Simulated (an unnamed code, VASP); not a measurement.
# ZnSe (Stilleite) in two plane-wave programs

One calculation is typed for both programs; each brings its own data sets. How far apart do they land? The cell is taken from a series of runs on this material, whose earlier steps may have relaxed, scaled, displaced or heated it; both programs get it as it stands.

Calculated with the unnamed code; plane waves, with VASP 6.6.1 beside it; PBE.

## 1. Starting point

It takes space group I-4m2 (No. 119, tetragonal). Conventional cell: a = 3.891 Å, b = 3.891 Å, c = 5.987 Å, α = 90.00°, β = 90.00°, γ = 90.00°. Nearest to Zn lie 4 Se at 2.45 Å. Nearest to Se lie 4 Zn at 2.45 Å. Farther neighbours and most contacts between anions are not listed.

Structure file:

```cif
data_structure
_symmetry_space_group_name_H-M 'P 1'
_symmetry_Int_Tables_number 1
_cell_length_a 4.0661
_cell_length_b 4.0661
_cell_length_c 3.8914
_cell_angle_alpha 61.411
_cell_angle_beta 61.411
_cell_angle_gamma 57.178
_cell_volume 45.33
loop_
_atom_site_label
_atom_site_type_symbol
_atom_site_fract_x
_atom_site_fract_y
_atom_site_fract_z
_atom_site_occupancy
Zn1 Zn 0.00000 0.00000 0.00000 1
Se2 Se 0.75000 0.75000 0.75000 1
```

## 2. VASP: zone-centre phonons, PBE

Second derivatives magnify differences that forces hide, and they need a tight electronic threshold.

Lines of VASP's logs that name or quote its potential files are left out.

INCAR reads:

```
SYSTEM = ZnSe
PREC = Accurate
ENCUT = 500
EDIFF = 1E-08
NELM = 120
ISMEAR = 0
SIGMA = 0.01
LREAL = .FALSE.
ALGO = Normal
GGA = PE
NBANDS = 15
LORBIT = 11
LWAVE = .FALSE.
LCHARG = .FALSE.
ISIF = 2
IBRION = 8
LEPSILON = .TRUE.
LASPH = .TRUE.
GGA_COMPAT = .FALSE.
EFERMI = MIDGAP
KPAR = 2
```

POSCAR reads:

```
ZnSe
1.0
    0.0000000000      2.7516619374      2.9935983019
    2.7516619374      0.0000000000      2.9935983019
    2.7516619374      2.7516619374      0.0000000000
Zn Se
1 1
Direct
    0.0000000000      0.0000000000      0.0000000000
    0.7500000000      0.7500000000      0.7500000000
```

KPOINTS reads:

```
Automatic mesh
0
Gamma
12 12 12
0 0 0
```

Potentials, in the order of the species: Zn and Se (PBE family, release 64).

Started as:

```bash
$ mpirun -np 2 vasp_std
```

Numbers of over 12 decimals in the logs are rounded to 6 here.

The program printed:

```text
[banner, memory and clock lines left out]
running    2 mpi-ranks, on    1 nodes
 distrk:  each k-point on    1 cores,    2 groups
 distr:  one band on    1 cores,    1 groups

 POSCAR found type information on POSCAR ZnSe
 POSCAR found :  2 types and       2 ions
 LDA part: xc-table for (Slater+PW92), standard interpolation
 POSCAR, INCAR and KPOINTS ok, starting setup
 FFT: planning ... GRIDC
 FFT: planning ... GRID_SOFT
 FFT: planning ... GRID
 WAVECAR not read
 entering main loop
       N       E                     dE             d eps       ncg     rms          rms(c)
DAV:   1     0.861424883795E+02    0.86142E+02   -0.86283E+03  4890   0.133E+03
DAV:   2    -0.901310885421E+00   -0.87044E+02   -0.82120E+02  5450   0.257E+02
DAV:   3    -0.624179381886E+01   -0.53405E+01   -0.53182E+01  5912   0.629E+01
DAV:   4    -0.628583263265E+01   -0.44039E-01   -0.44032E-01  5919   0.615E+00
DAV:   5    -0.628604428740E+01   -0.21165E-03   -0.21165E-03  6178   0.390E-01    0.476E+00
DAV:   6    -0.601206715574E+01    0.27398E+00   -0.57672E-01  7252   0.256E+01    0.364E+00
DAV:   7    -0.599287347249E+01    0.19194E-01   -0.16618E-01  5555   0.379E+00    0.154E+00
DAV:   8    -0.599265243968E+01    0.22103E-03   -0.46358E-03  6568   0.697E-01    0.460E-01
DAV:   9    -0.599287579275E+01   -0.22335E-03   -0.11355E-03  5800   0.270E-01    0.678E-02
DAV:  10    -0.599297383337E+01   -0.98041E-04   -0.17342E-04  6158   0.107E-01    0.203E-02
DAV:  11    -0.599297346138E+01    0.37199E-06   -0.31812E-05  5541   0.460E-02    0.515E-03
DAV:  12    -0.599297455161E+01   -0.10902E-05   -0.40994E-06  6178   0.128E-02    0.325E-03
DAV:  13    -0.599297461526E+01   -0.63648E-07   -0.53184E-07  5758   0.599E-03    0.829E-04
DAV:  14    -0.599297464142E+01   -0.26161E-07   -0.50486E-08  6460   0.328E-03    0.586E-04
DAV:  15    -0.599297463679E+01    0.46355E-08   -0.82344E-09  4489   0.157E-03
   1 F= -.59929746E+01 E0= -.59929746E+01  d E =0.000000E+00
 Linear response reoptimize wavefunctions to high precision
DAV:   1    -0.599297464494E+01   -0.81513E-08   -0.94350E-10  4426   0.351E-04
DAV:   2    -0.599297464496E+01   -0.17735E-10   -0.18726E-10  2928   0.128E-04
 Linear response G [H, r] |phi>, progress :
  Direction:   1
       N       E                     dE             d eps       ncg     rms
RMM:   1    -0.515203688939E+02   -0.51520E+02    0.17306E+02  8015   0.676E+01
RMM:   2    -0.531489201273E+02   -0.16286E+01   -0.89922E+00  8376   0.221E+01
RMM:   3    -0.532813065229E+02   -0.13239E+00   -0.31641E-01  8807   0.436E+00
RMM:   4    -0.532891293736E+02   -0.78229E-02   -0.20487E-02  9306   0.838E-01
RMM:   5    -0.532891591758E+02   -0.29802E-04   -0.16759E-03  9347   0.208E-01
RMM:   6    -0.532891734537E+02   -0.14278E-04   -0.18747E-04  9531   0.559E-02
RMM:   7    -0.532891727967E+02    0.65699E-06   -0.28156E-05  9468   0.171E-02
RMM:   8    -0.532891727827E+02    0.13959E-07   -0.10362E-05  8125   0.559E-03
RMM:   9    -0.532891727471E+02    0.35616E-07    0.19733E-05  7358   0.197E-03
RMM:  10    -0.532891727235E+02    0.23569E-07    0.11750E-05  6788   0.803E-04
RMM:  11    -0.532891726755E+02    0.48026E-07    0.24126E-05  5958   0.383E-04
RMM:  12    -0.532891727606E+02   -0.85100E-07    0.16377E-05  5425   0.248E-04
RMM:  13    -0.532891726966E+02    0.63981E-07    0.28556E-05  4875   0.197E-04
RMM:  14    -0.532891727388E+02   -0.42152E-07    0.38529E-06  4402   0.176E-04
RMM:  15    -0.532891726857E+02    0.53125E-07    0.29524E-05  3993   0.182E-04
RMM:  16    -0.532891727416E+02   -0.55911E-07    0.10215E-05  3668   0.166E-04
RMM:  17    -0.532891726944E+02    0.47186E-07    0.15953E-05  3489   0.178E-04
 Linear response G [H, r] |phi>, progress :
  Direction:   2
       N       E                     dE             d eps       ncg     rms
RMM:   1    -0.476715459207E+02   -0.47672E+02    0.19847E+02  7947   0.683E+01
RMM:   2    -0.506740273224E+02   -0.30025E+01   -0.84062E+00  8350   0.214E+01
RMM:   3    -0.507954170618E+02   -0.12139E+00   -0.28170E-01  8713   0.416E+00
RMM:   4    -0.508016965811E+02   -0.62795E-02   -0.19705E-02  9344   0.824E-01
RMM:   5    -0.508017572097E+02   -0.60629E-04   -0.14448E-03  9286   0.201E-01
RMM:   6    -0.508017797449E+02   -0.22535E-04   -0.15204E-04  9531   0.535E-02
RMM:   7    -0.508017803536E+02   -0.60870E-06   -0.14245E-05  9407   0.163E-02
RMM:   8    -0.508017811407E+02   -0.78711E-06   -0.49542E-06  8101   0.530E-03
RMM:   9    -0.508017812303E+02   -0.89520E-07   -0.30868E-06  7278   0.185E-03
RMM:  10    -0.508017812891E+02   -0.58868E-07   -0.60114E-06  6705   0.737E-04
RMM:  11    -0.508017812773E+02    0.11843E-07   -0.33456E-06  5887   0.351E-04
RMM:  12    -0.508017812503E+02    0.26952E-07   -0.66809E-06  5462   0.222E-04
RMM:  13    -0.508017813041E+02   -0.53761E-07   -0.11403E-06  4887   0.177E-04
RMM:  14    -0.508017812462E+02    0.57852E-07   -0.73618E-06  4440   0.158E-04
[...]
RMM:   7    -0.878434851594E+00   -0.92937E-08   -0.94876E-08  5529   0.713E-04
 change of polarisation eV/A/(eV/A) component  3 :     0.606    -0.418     1.757
 dielectric tensor                  component  3 :     2.421    -1.670     8.013
 Linear response to external field, progress :
  Direction:   1
       N       E                     dE             d eps       ncg     rms          rms(c)
[...]
RMM:   3    -0.843254234325E+00    0.34883E-01   -0.29282E-02 14276   0.919E-01    0.771E-01
RMM:   4    -0.872458611497E+00   -0.29204E-01   -0.32917E-02 14753   0.956E-01    0.169E-01
RMM:   5    -0.890295383108E+00   -0.17837E-01   -0.14531E-03 14362   0.232E-01    0.325E-02
RMM:   6    -0.890954237408E+00   -0.65885E-03   -0.74040E-05 14328   0.512E-02    0.200E-02
RMM:   7    -0.892070210485E+00   -0.11160E-02   -0.17484E-05 14315   0.258E-02    0.164E-03
RMM:   8    -0.892132792041E+00   -0.62582E-04   -0.27549E-07 14905   0.364E-03    0.111E-03
RMM:   9    -0.892116612954E+00    0.16179E-04   -0.18627E-07 15034   0.183E-03    0.190E-04
RMM:  10    -0.892122797409E+00   -0.61845E-05   -0.45780E-08 14166   0.316E-04    0.107E-04
RMM:  11    -0.892124354100E+00   -0.15567E-05    0.41639E-09 12798   0.245E-04    0.224E-05
RMM:  12    -0.892123287008E+00    0.10671E-05   -0.23634E-10  9398   0.522E-05    0.735E-06
 change of polarisation eV/A/(eV/A) component  3 :     0.520     0.047     1.644
 dielectric tensor                  component  3 :     2.076     0.188     7.562
 Linear response DOF=           4
 Linear response progress:
  Degree of freedom:   1/  4
       N       E                     dE             d eps       ncg     rms          rms(c)
RMM:   1    -0.211472111355E+00   -0.21147E+00   -0.12685E-02 19988   0.199E+00
RMM:   2    -0.209891364008E+00    0.15807E-02   -0.22198E-03 22669   0.350E-01    0.808E-02
RMM:   3    -0.209597295864E+00    0.29407E-03   -0.31677E-05 25741   0.443E-02    0.492E-02
RMM:   4    -0.209194382944E+00    0.40291E-03   -0.19589E-05 26238   0.315E-02    0.261E-03
RMM:   5    -0.209203914525E+00   -0.95316E-05   -0.47730E-07 27551   0.457E-03    0.827E-04
RMM:   6    -0.209199146464E+00    0.47681E-05   -0.61456E-08 27678   0.151E-03    0.449E-04
RMM:   7    -0.209198441584E+00    0.70488E-06   -0.14262E-08 26823   0.666E-04    0.403E-05
RMM:   8    -0.209198425553E+00    0.16032E-07   -0.41216E-11 28501   0.103E-04    0.247E-05
RMM:   9    -0.209198497677E+00   -0.72124E-07    0.39369E-10 27238   0.623E-05    0.489E-06
RMM:  10    -0.209198507040E+00   -0.93636E-08    0.13919E-10 28162   0.123E-05    0.315E-06
 first order change of Fermi-energy  -0.27190E-04
 force on displaced ion       1 direction 1 :  -5.584   0.000   0.000
 Born effective charge ion    1 direction 1 :   1.976   0.000   0.000
 Linear response progress:
  Degree of freedom:   2/  4
       N       E                     dE             d eps       ncg     rms          rms(c)
RMM:   1    -0.211976677261E+00   -0.21198E+00   -0.15163E-02 11792   0.196E+00
RMM:   2    -0.210360158972E+00    0.16165E-02   -0.24391E-03 13387   0.355E-01    0.867E-02
RMM:   3    -0.210075619961E+00    0.28454E-03   -0.31490E-05 15197   0.457E-02    0.523E-02
RMM:   4    -0.209689921704E+00    0.38570E-03   -0.17094E-05 15498   0.297E-02    0.240E-03
RMM:   5    -0.209698731437E+00   -0.88097E-05   -0.37905E-07 16143   0.398E-03    0.856E-04
RMM:   6    -0.209697838915E+00    0.89252E-06   -0.79816E-08 16145   0.156E-03    0.350E-04
RMM:   7    -0.209696216229E+00    0.16227E-05   -0.11325E-08 15609   0.547E-04    0.594E-05
RMM:   8    -0.209696041592E+00    0.17464E-06   -0.78928E-10 16566   0.130E-04    0.181E-05
RMM:   9    -0.209696162252E+00   -0.12066E-06   -0.68969E-11 16235   0.494E-05    0.381E-06
RMM:  10    -0.209696156468E+00    0.57835E-08    0.68009E-11 16170   0.110E-05    0.323E-06
 first order change of Fermi-energy  -0.48001E+00
 force on displaced ion       1 direction 3 :   0.000   0.000  -5.998
 Born effective charge ion    1 direction 3 :   0.000   0.000   2.241
 Linear response progress:
  Degree of freedom:   3/  4
       N       E                     dE             d eps       ncg     rms          rms(c)
RMM:   1    -0.822701729538E-01   -0.82270E-01    0.10256E-01 34726   0.168E+00
RMM:   2    -0.816296826225E-01    0.64049E-03   -0.30553E-03 22366   0.473E-01    0.111E-01
RMM:   3    -0.818697152908E-01   -0.24003E-03   -0.14080E-04 25125   0.940E-02    0.622E-02
RMM:   4    -0.822945578188E-01   -0.42484E-03   -0.35488E-05 25212   0.436E-02    0.756E-03
RMM:   5    -0.823193164309E-01   -0.24759E-04   -0.93500E-07 25483   0.786E-03    0.422E-03
RMM:   6    -0.823098429571E-01    0.94735E-05   -0.10692E-07 25231   0.230E-03    0.126E-03
RMM:   7    -0.823083101614E-01    0.15328E-05   -0.33149E-08 25066   0.857E-04    0.181E-04
RMM:   8    -0.823103572578E-01   -0.20471E-05   -0.44029E-09 25403   0.217E-04    0.508E-05
RMM:   9    -0.823102290380E-01    0.12822E-06   -0.46919E-10 24999   0.115E-04    0.750E-06
RMM:  10    -0.823101918623E-01    0.37176E-07   -0.22072E-11 25283   0.169E-05    0.545E-06
RMM:  11    -0.823102092328E-01   -0.17370E-07   -0.73809E-11 23817   0.972E-06    0.185E-06
RMM:  12    -0.823102152119E-01   -0.59791E-08    0.59947E-12 17745   0.273E-06    0.215E-07
 first order change of Fermi-energy   0.50136E-04
 force on displaced ion       2 direction 1 :  -5.541  -0.000  -0.000
 Born effective charge ion    2 direction 1 :  -1.981   0.000   0.000
 Linear response progress:
  Degree of freedom:   4/  4
       N       E                     dE             d eps       ncg     rms          rms(c)
RMM:   1    -0.827617161334E-01   -0.82762E-01    0.11245E-01 19872   0.172E+00
RMM:   2    -0.822338760078E-01    0.52784E-03   -0.30062E-03 13337   0.465E-01    0.119E-01
RMM:   3    -0.825199171252E-01   -0.28604E-03   -0.15394E-04 14760   0.950E-02    0.662E-02
RMM:   4    -0.829840644129E-01   -0.46415E-03   -0.53304E-05 14881   0.495E-02    0.849E-03
RMM:   5    -0.829992575652E-01   -0.15193E-04   -0.21922E-06 14679   0.107E-02    0.441E-03
RMM:   6    -0.829910822761E-01    0.81753E-05   -0.14801E-07 14794   0.278E-03    0.213E-03
RMM:   7    -0.829882658294E-01    0.28164E-05   -0.60740E-08 14511   0.131E-03    0.337E-04
RMM:   8    -0.829910168094E-01   -0.27510E-05   -0.42551E-09 15300   0.318E-04    0.622E-05
RMM:   9    -0.829910309080E-01   -0.14099E-07   -0.10793E-09 14437   0.149E-04    0.105E-05
RMM:  10    -0.829909384436E-01    0.92464E-07    0.82002E-11 15477   0.257E-05    0.678E-06
RMM:  11    -0.829909624257E-01   -0.23982E-07   -0.19419E-10 14659   0.119E-05    0.299E-06
RMM:  12    -0.829909720811E-01   -0.96554E-08   -0.35627E-12 11452   0.351E-06    0.354E-07
 first order change of Fermi-energy   0.48064E+00
 force on displaced ion       2 direction 3 :   0.000   0.000  -5.930
 Born effective charge ion    2 direction 3 :   0.000   0.000  -2.244
 Born effective charges drift removed
 Linear response finished
```

Parts of OUTCAR (step 2):

```text
ion  position               nearest neighbor table
   1  0.000  0.000  0.000-   2 2.45   2 2.45   2 2.45   2 2.45
   2  0.750  0.750  0.750-   1 2.45   1 2.45   1 2.45   1 2.45

  LATTYP: Found a body centered tetragonal cell.
 ALAT       =     3.8914376309
 C/A-ratio  =     1.5385564852

 Subroutine GETGRP returns: Found  8 space group operations
 (whereof  8 operations were pure point group operations)

The static configuration has the point symmetry D_2d.

 Found    163 irreducible k-points:

   k-points           NKPTS =    163   k-points in BZ     NKDIM =    163   number of bands    NBANDS=     15

   dimension x,y,z NGX =    30 NGY =   30 NGZ =   28
   dimension x,y,z NGXF=    60 NGYF=   60 NGZF=   56

   ENCUT  =  500.0 eV  36.75 Ry    6.06 a.u.   7.41  7.41  7.09*2*pi/ulx,y,z

   NELECT =      18.0000    total number of electrons

 k-points in reciprocal lattice and weights: Automatic mesh
   0.00000000  0.00000000  0.00000000       0.001
   0.08333333  0.00000000  0.00000000       0.005
   0.16666667  0.00000000  0.00000000       0.005
   0.25000000  0.00000000  0.00000000       0.005
   0.33333333  0.00000000  0.00000000       0.005
   0.41666667  0.00000000  0.00000000       0.005
   0.50000000  0.00000000  0.00000000       0.002
   0.08333333  0.08333333  0.00000000       0.001
   0.16666667  0.08333333  0.00000000       0.005
[...]
-0.33333333  0.16666667  0.50000000       0.002
  -0.25000000  0.25000000  0.50000000       0.001

 average (electrostatic) potential at core
       1 -37.0745       2 -55.9363

  Total        1.0111375      1.0111375      0.0715805      0.0000000     -0.0000000      0.0000000
  in kB       35.7360994     35.7360994      2.5298311      0.0000000     -0.0000000      0.0000000
  external PRESSURE =      24.6673433 kB  Pullay stress =       0.0000000 kB

  energy-cutoff  :      500.00
  volume of cell :       45.33
      direct lattice vectors                 reciprocal lattice vectors
     0.000000000  2.751661937  2.993598302    -0.181708368  0.181708368  0.167023077
     2.751661937  0.000000000  2.993598302     0.181708368 -0.181708368  0.167023077
     2.751661937  2.751661937  0.000000000     0.181708368  0.181708368 -0.167023077

 POSITION                                       TOTAL-FORCE (eV/Angst)
 -----------------------------------------------------------------------------------
      0.00000      0.00000      0.00000         0.000000     -0.000000      0.000000
      4.12749      4.12749      4.49040        -0.000000      0.000000     -0.000000
 -----------------------------------------------------------------------------------
    total drift:                               -0.000002     -0.000002      0.000011

 MACROSCOPIC STATIC DIELECTRIC TENSOR (including local field effects in DFT)
 ------------------------------------------------------
           7.345332    -0.000000     0.000000
           0.000000     7.345332    -0.000000
           0.000000    -0.000000     7.562424
 ------------------------------------------------------

 PIEZOELECTRIC TENSOR (including local field effects)  for field in x, y, z        (C/m^2)
          XX          YY          ZZ          XY          YZ          ZX
  --------------------------------------------------------------------------------
  x     0.00000     0.00000     0.00000     0.00000     0.73877     0.00000
  y     0.00000     0.00000     0.00000     0.00000     0.00000     0.73877
  z     0.00000     0.00000     0.00000     0.63114     0.00000     0.00000

 BORN EFFECTIVE CHARGES (including local field effects) (in |e|, cummulative output)
 ---------------------------------------------------------------------------------
 ion    1
    1     1.97906     0.00000     0.00000
    2     0.00000     1.97906     0.00000
    3     0.00000     0.00000     2.24273
 ion    2
    1    -1.97906     0.00000     0.00000
    2     0.00000    -1.97906     0.00000
    3     0.00000     0.00000    -2.24273

 Eigenvectors and eigenvalues of the dynamical matrix
 ----------------------------------------------------

   1 f  =    6.385413 THz    40.120732 2PiTHz  212.994446 cm-1    26.407934 meV
             X         Y         Z           dx          dy          dz
      0.000000  0.000000  0.000000     0.000000   -0.000000   -0.741513
      4.127493  4.127493  4.490397    -0.000000    0.000000    0.670939

   2 f  =    6.166060 THz    38.742500 2PiTHz  205.677634 cm-1    25.500765 meV
             X         Y         Z           dx          dy          dz
      0.000000  0.000000  0.000000    -0.000000    0.740901   -0.000000
      4.127493  4.127493  4.490397     0.000000   -0.671615    0.000000

   3 f  =    6.166060 THz    38.742500 2PiTHz  205.677634 cm-1    25.500765 meV
             X         Y         Z           dx          dy          dz
      0.000000  0.000000  0.000000     0.740901    0.000000    0.000000
      4.127493  4.127493  4.490397    -0.671615   -0.000000    0.000000

   4 f/i=    0.011955 THz     0.075114 2PiTHz    0.398769 cm-1     0.049441 meV
             X         Y         Z           dx          dy          dz
      0.000000  0.000000  0.000000    -0.163570   -0.651392    0.000000
      4.127493  4.127493  4.490397    -0.180444   -0.718591    0.000000

   5 f/i=    0.011955 THz     0.075114 2PiTHz    0.398769 cm-1     0.049441 meV
             X         Y         Z           dx          dy          dz
      0.000000  0.000000  0.000000    -0.651392    0.163570   -0.000000
      4.127493  4.127493  4.490397    -0.718591    0.180444   -0.000000

   6 f/i=    0.018205 THz     0.114384 2PiTHz    0.607247 cm-1     0.075289 meV
             X         Y         Z           dx          dy          dz
      0.000000  0.000000  0.000000    -0.000000    0.000000    0.670939
      4.127493  4.127493  4.490397    -0.000000    0.000000    0.741513

 MACROSCOPIC STATIC DIELECTRIC TENSOR IONIC CONTRIBUTION
 ------------------------------------------------------
           2.810692     0.000000     0.000000
           0.000000     2.810692     0.000000
           0.000000     0.000000     3.366335
 ------------------------------------------------------

 ELASTIC MODULI CONTR FROM IONIC RELAXATION (kBar)
 Direction    XX          YY          ZZ          XY          YZ          ZX
 --------------------------------------------------------------------------------
 XX           0.0000      0.0000      0.0000      0.0000      0.0000      0.0000
 YY           0.0000      0.0000      0.0000      0.0000      0.0000      0.0000
 ZZ           0.0000      0.0000      0.0000      0.0000      0.0000      0.0000
 XY           0.0000      0.0000      0.0000   -210.9826      0.0000      0.0000
 YZ           0.0000      0.0000      0.0000      0.0000   -197.3312      0.0000
 ZX           0.0000      0.0000      0.0000      0.0000      0.0000   -184.8264
 --------------------------------------------------------------------------------

 PIEZOELECTRIC TENSOR IONIC CONTR  for field in x, y, z        (C/m^2)
          XX          YY          ZZ          XY          YZ          ZX
  --------------------------------------------------------------------------------
  x     0.00000     0.00000     0.00000     0.00000    -0.70077     0.00000
  y     0.00000     0.00000     0.00000     0.00000    -0.00000    -0.67820
  z     0.00000     0.00000     0.00000    -0.79300     0.00000     0.00000
```

(Part 1 of 2 ends here.)

[Lines on the potential files, build, host, timing and source positions are cut from VASP's logs without a mark.]

[Logs are printed without paths, hosts, clocks, repeated set-up lines and the standing remarks that a program may print on its own settings, such as how far it seeks lower states.]

[Hosts, paths, dates, database ids (printed as entryN), source tags and the programs' standing remarks are cut or masked in the printed files.]

[VASP runs that did not converge can be left out without a line of their own.]
